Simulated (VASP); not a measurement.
# B2Ru (ephs.b) (Pmmn) in VASP: single point with PBEsol

Aim: the single point of B2Ru (ephs.b) with PBEsol.

All numbers are computed with VASP 6.6.1; they aren't measurements. Logs are shortened: lines on timing, memory, paths and dates and some standing lists are left out, and cuts for length are marked.

### 1 The cell of the first run

It takes space group Pmmn (No. 59, orthorhombic). The conventional cell has a = 2.854 Å, b = 4.620 Å, c = 4.024 Å, α = 90.00°, β = 90.00°, γ = 90.00°. B (site symmetry m) has 3 B at 1.81 to 1.87 Å and 4 Ru at 2.16 to 2.26 Å within 2.4 Å. Ru (site symmetry mm2) has 8 B at 2.16 to 2.26 Å and 2 Ru at 2.85 Å within 2.9 Å.

### 2 Single point, PBEsol

Contents of INCAR:

```
PREC = Accurate
ENCUT = 500
EDIFF = 1E-6
ISMEAR = -1
SIGMA = 0.15
LREAL = False
LASPH = True
NELM = 120
ALGO = Normal
ISIF = 2
LWAVE = False
LCHARG = False
GGA = PS
NBANDS = 29
GGA_COMPAT = False
```

Contents of KPOINTS:

```
regular mesh
0
Gamma
  12 8 10
```

Contents of POSCAR:

```
B2Ru
1.0
    2.8537037100      0.0000000000      0.0000000000
    0.0000000000      4.6202694482      0.0000000000
    0.0000000000      0.0000000000      4.0237771305
B Ru
4 2
Direct
    0.0000000000      0.8036664158      0.3629673773
    0.0000000000      0.1963335842      0.3629673773
    0.5000000000      0.3036664158      0.6370326227
    0.5000000000      0.6963335842      0.6370326227
    0.0000000000      0.0000000000      0.8494296569
    0.5000000000      0.5000000000      0.1505703431
```

Potentials or basis: VASP PAW PBE potentials, release 64 (B, Ru_pv).

Command:

```
$ cat potpaw_PBE.64/B/POTCAR potpaw_PBE.64/Ru_pv/POTCAR > POTCAR
$ mpirun -np 1 vasp_std > vasp.out
```

OUTCAR:

```text
PREC = Accurate
   ENCUT = 500
   EDIFF = 1E-6
   ISMEAR = -1
   LREAL = False
   LASPH = True
   NELM = 120
   ISIF = 2
   GGA = PS

 ion  position               nearest neighbor table
   1  0.000  0.804  0.363-   2 1.81   4 1.87   4 1.87   5 2.16   6 2.18   6 2.18   5 2.26
   2  0.000  0.196  0.363-   1 1.81   3 1.87   3 1.87   5 2.16   6 2.18   6 2.18   5 2.26
   3  0.500  0.304  0.637-   4 1.81   2 1.87   2 1.87   6 2.16   5 2.18   5 2.18   6 2.26
   4  0.500  0.696  0.637-   3 1.81   1 1.87   1 1.87   6 2.16   5 2.18   5 2.18   6 2.26
   5  0.000  0.000  0.849-   1 2.16   2 2.16   3 2.18   4 2.18   3 2.18   4 2.18   1 2.26   2 2.26
                             6 2.97   6 2.97   6 2.97   6 2.97
   6  0.500  0.500  0.151-   3 2.16   4 2.16   1 2.18   2 2.18   1 2.18   2 2.18   3 2.26   4 2.26
                             5 2.97   5 2.97   5 2.97   5 2.97

  LATTYP: Found a simple orthorhombic cell.
 ALAT       =     2.8537037100
 B/A-ratio  =     1.4100192379
 C/A-ratio  =     1.6190431515

  Lattice vectors:

 A1 = (  -2.8537037100,   0.0000000000,   0.0000000000)
 A2 = (   0.0000000000,   0.0000000000,   4.0237771305)
 A3 = (   0.0000000000,   4.6202694482,   0.0000000000)

Analysis of symmetry for initial positions (statically):
=====================================================================
 Subroutine PRICEL returns:
 Original cell was already a primitive cell.

 Routine SETGRP: Setting up the symmetry group for a
 simple orthorhombic supercell.

 Subroutine GETGRP returns: Found  8 space group operations
 (whereof  4 operations were pure point group operations)
 out of a pool of  8 trial point group operations.

The static configuration has the point symmetry C_2v.
 The point group associated with its full space group is D_2h.

Analysis of symmetry for dynamics (positions and initial velocities):
=====================================================================
 Subroutine PRICEL returns:
 Original cell was already a primitive cell.

 Routine SETGRP: Setting up the symmetry group for a
 simple orthorhombic supercell.

 Subroutine GETGRP returns: Found  8 space group operations
 (whereof  4 operations were pure point group operations)
 out of a pool of  8 trial point group operations.

The dynamic configuration has the point symmetry C_2v.
 The point group associated with its full space group is D_2h.

 Subroutine INISYM returns: Found  8 space group operations
 (whereof  4 operations are pure point group operations),
 and found     1 'primitive' translations

[... 98 lines left out ...]
   LSORBIT =      F    spin-orbit coupling
   LASPH  =      T    aspherical Exc in radial PAW
   ENCUT  =  500.0 eV  36.75 Ry    6.06 a.u.   5.20  8.42  7.34*2*pi/ulx,y,z
   NELM   =    120;   NELMIN=  2; NELMDL= -5     # of ELM steps
   EDIFF  = 0.1E-05   stopping-criterion for ELM
   LREAL  =      F    real-space projection
   EDIFFG = 0.1E-04   stopping-criterion for IOM
   NSW    =      0    number of steps for IOM
   IBRION =     -1    ionic relax: 0-MD 1-quasi-New 2-CG
   NFREE  =      0    steps in history (QN), initial steepest desc. (CG)
   ISIF   =      2    stress and relaxation
   ISYM   =      2    0-nonsym 1-usesym 2-fastsym
   POTIM  = 0.5000    time-step for ionic-motion
   TEBEG  =    0.0;   TEEND  =   0.0 temperature during run
   PSTRESS=    0.0 pullay stress
   NELECT =      40.0000    total number of electrons
   NUPDOWN=      -1.0000    fix difference up-down
   EMIN   =  10.00;   EMAX   =-10.00  energy-range for DOS
   EFERMI =   0.00;   METHOD = LEGACY
   ISMEAR =    -1;   SIGMA  =   0.15  broadening in eV -4-tet -1-fermi 0-gaus
   EFERMI_NEDOS =   21; number of points for ismear=-14 and -15
   IALGO  =     38    algorithm
   IMIX   =      4    mixing-type and parameters
     AMIX     =   0.40;   BMIX     =  1.00
     AMIX_MAG =   1.60;   BMIX_MAG =  1.00
  volume/ion in A,a.u.               =       8.84        59.67
  Fermi-wavevector in a.u.,A,eV,Ry     =   1.490018  2.815725 30.207017  2.220153
  Thomas-Fermi vector in A             =   2.602853
   LORBIT       =      0    0 simple, 1 ext, 2 COOP (PROOUT), +10 PAW based schemes
   GGA     = PS    functional components
   LHFCALC =     F    Hartree Fock is set to
   AEXX    =    0.0000 exact exchange contribution
   IVDW    =     0    specifies the selected vdW correction
   LEPSILON=     F    determine dielectric tensor
   LRPA    =     F    only Hartree local field effects (RPA)
 non-spin polarized calculation
  energy-cutoff  :      500.00
  volume of cell :       53.05
 maximum number of plane-waves:      1376
 NGX is ok and might be reduce to    24
   NGX = 11   NGY = 17   NGZ = 15

 number of electron      40.0000008 magnetization

 Free energy of the ion-electron system (eV)
  ---------------------------------------------------
  ext. energy  EPLUGINS =         0.00000000
  ---------------------------------------------------
  free energy    TOTEN  =       -50.46672200 eV

  energy without entropy =      -50.35701227  energy(sigma->0) =      -50.41186714

 E-fermi :  10.6794     XC(G=0): -13.3242

 val. band max:       10.6737284970   @ k =   0.0833   0.1250   0.4000
 cond. band min:      10.6846168273   @ k =   0.5000   0.0000   0.4000
 fundamental gap:      0.0108883303
 Fermi energy:        10.6793536461

 k-point     1 :       0.0000    0.0000    0.0000
  band No.  band energies     occupation
      1     -33.1421      2.00000
      2     -33.1011      2.00000
      3     -32.9374      2.00000
      4     -32.6880      2.00000
      5     -32.6290      2.00000
      6     -32.5595      2.00000
[... 757 lines left out ...]
     28      18.9890      0.00000
     29      19.2051      0.00000

 [... further k-points ...]
[... 5 lines left out ...]
  --------------------------------------------------------------------------------------
  -------------------------------------------------------------------------------------
  Total        0.0776972      0.0867311      0.0655303      0.0000000      0.0000000      0.0000000
  in kB        2.3464200      2.6192388      1.9789848      0.0000000      0.0000000      0.0000000
  external PRESSURE =       2.3148812 kB  Pullay stress =       0.0000000 kB

 VOLUME and BASIS-vectors are now :
 -----------------------------------------------------------------------------
  energy-cutoff  :      500.00
  volume of cell :       53.05
      direct lattice vectors                 reciprocal lattice vectors
     2.853703710  0.000000000  0.000000000     0.350421803  0.000000000  0.000000000
     0.000000000  4.620269448  0.000000000     0.000000000  0.216437593  0.000000000
     0.000000000  0.000000000  4.023777131     0.000000000  0.000000000  0.248522711

 POSITION                                       TOTAL-FORCE (eV/Angst)
 -----------------------------------------------------------------------------------
      0.00000      3.71316      1.46050         0.000000      0.001087     -0.009561
      0.00000      0.90711      1.46050        -0.000000     -0.001087     -0.009561
      1.42685      1.40302      2.56328         0.000000      0.001087      0.009561
      1.42685      3.21725      2.56328        -0.000000     -0.001087      0.009561
      0.00000      0.00000      3.41792        -0.000000      0.000000      0.023806
      1.42685      2.31013      0.60586        -0.000000      0.000000     -0.023806
 -----------------------------------------------------------------------------------
    total drift:                                0.000000     -0.000000      0.000000

  FREE ENERGIE OF THE ION-ELECTRON SYSTEM (eV)
  ---------------------------------------------------
  free  energy   TOTEN  =       -50.4667220008 eV

  energy  without entropy=      -50.3570122713  energy(sigma->0) =      -50.41186714
```

Wall time 8.6 min (1 thread of AMD EPYC 7R13, shared host); peak memory 0.33 GiB.

Results:

```
Free energy            : -50.4667 eV
Pressure               : 0.2 GPa
Largest force          : 0.024 eV/Å
Band gap on the k mesh : zero (band 20 reaches 11.58 eV, above the bottom of band 21 at 10.19 eV)
```

Forces in eV/Å, atoms in the order of the input:
```
B    0.000  0.001 -0.010
B    0.000 -0.001 -0.010
B    0.000  0.001  0.010
B    0.000 -0.001  0.010
Ru   0.000  0.000  0.024
Ru   0.000  0.000 -0.024
```

Caveat: the PAW data sets were made with another functional, which shifts forces and pressure a little.
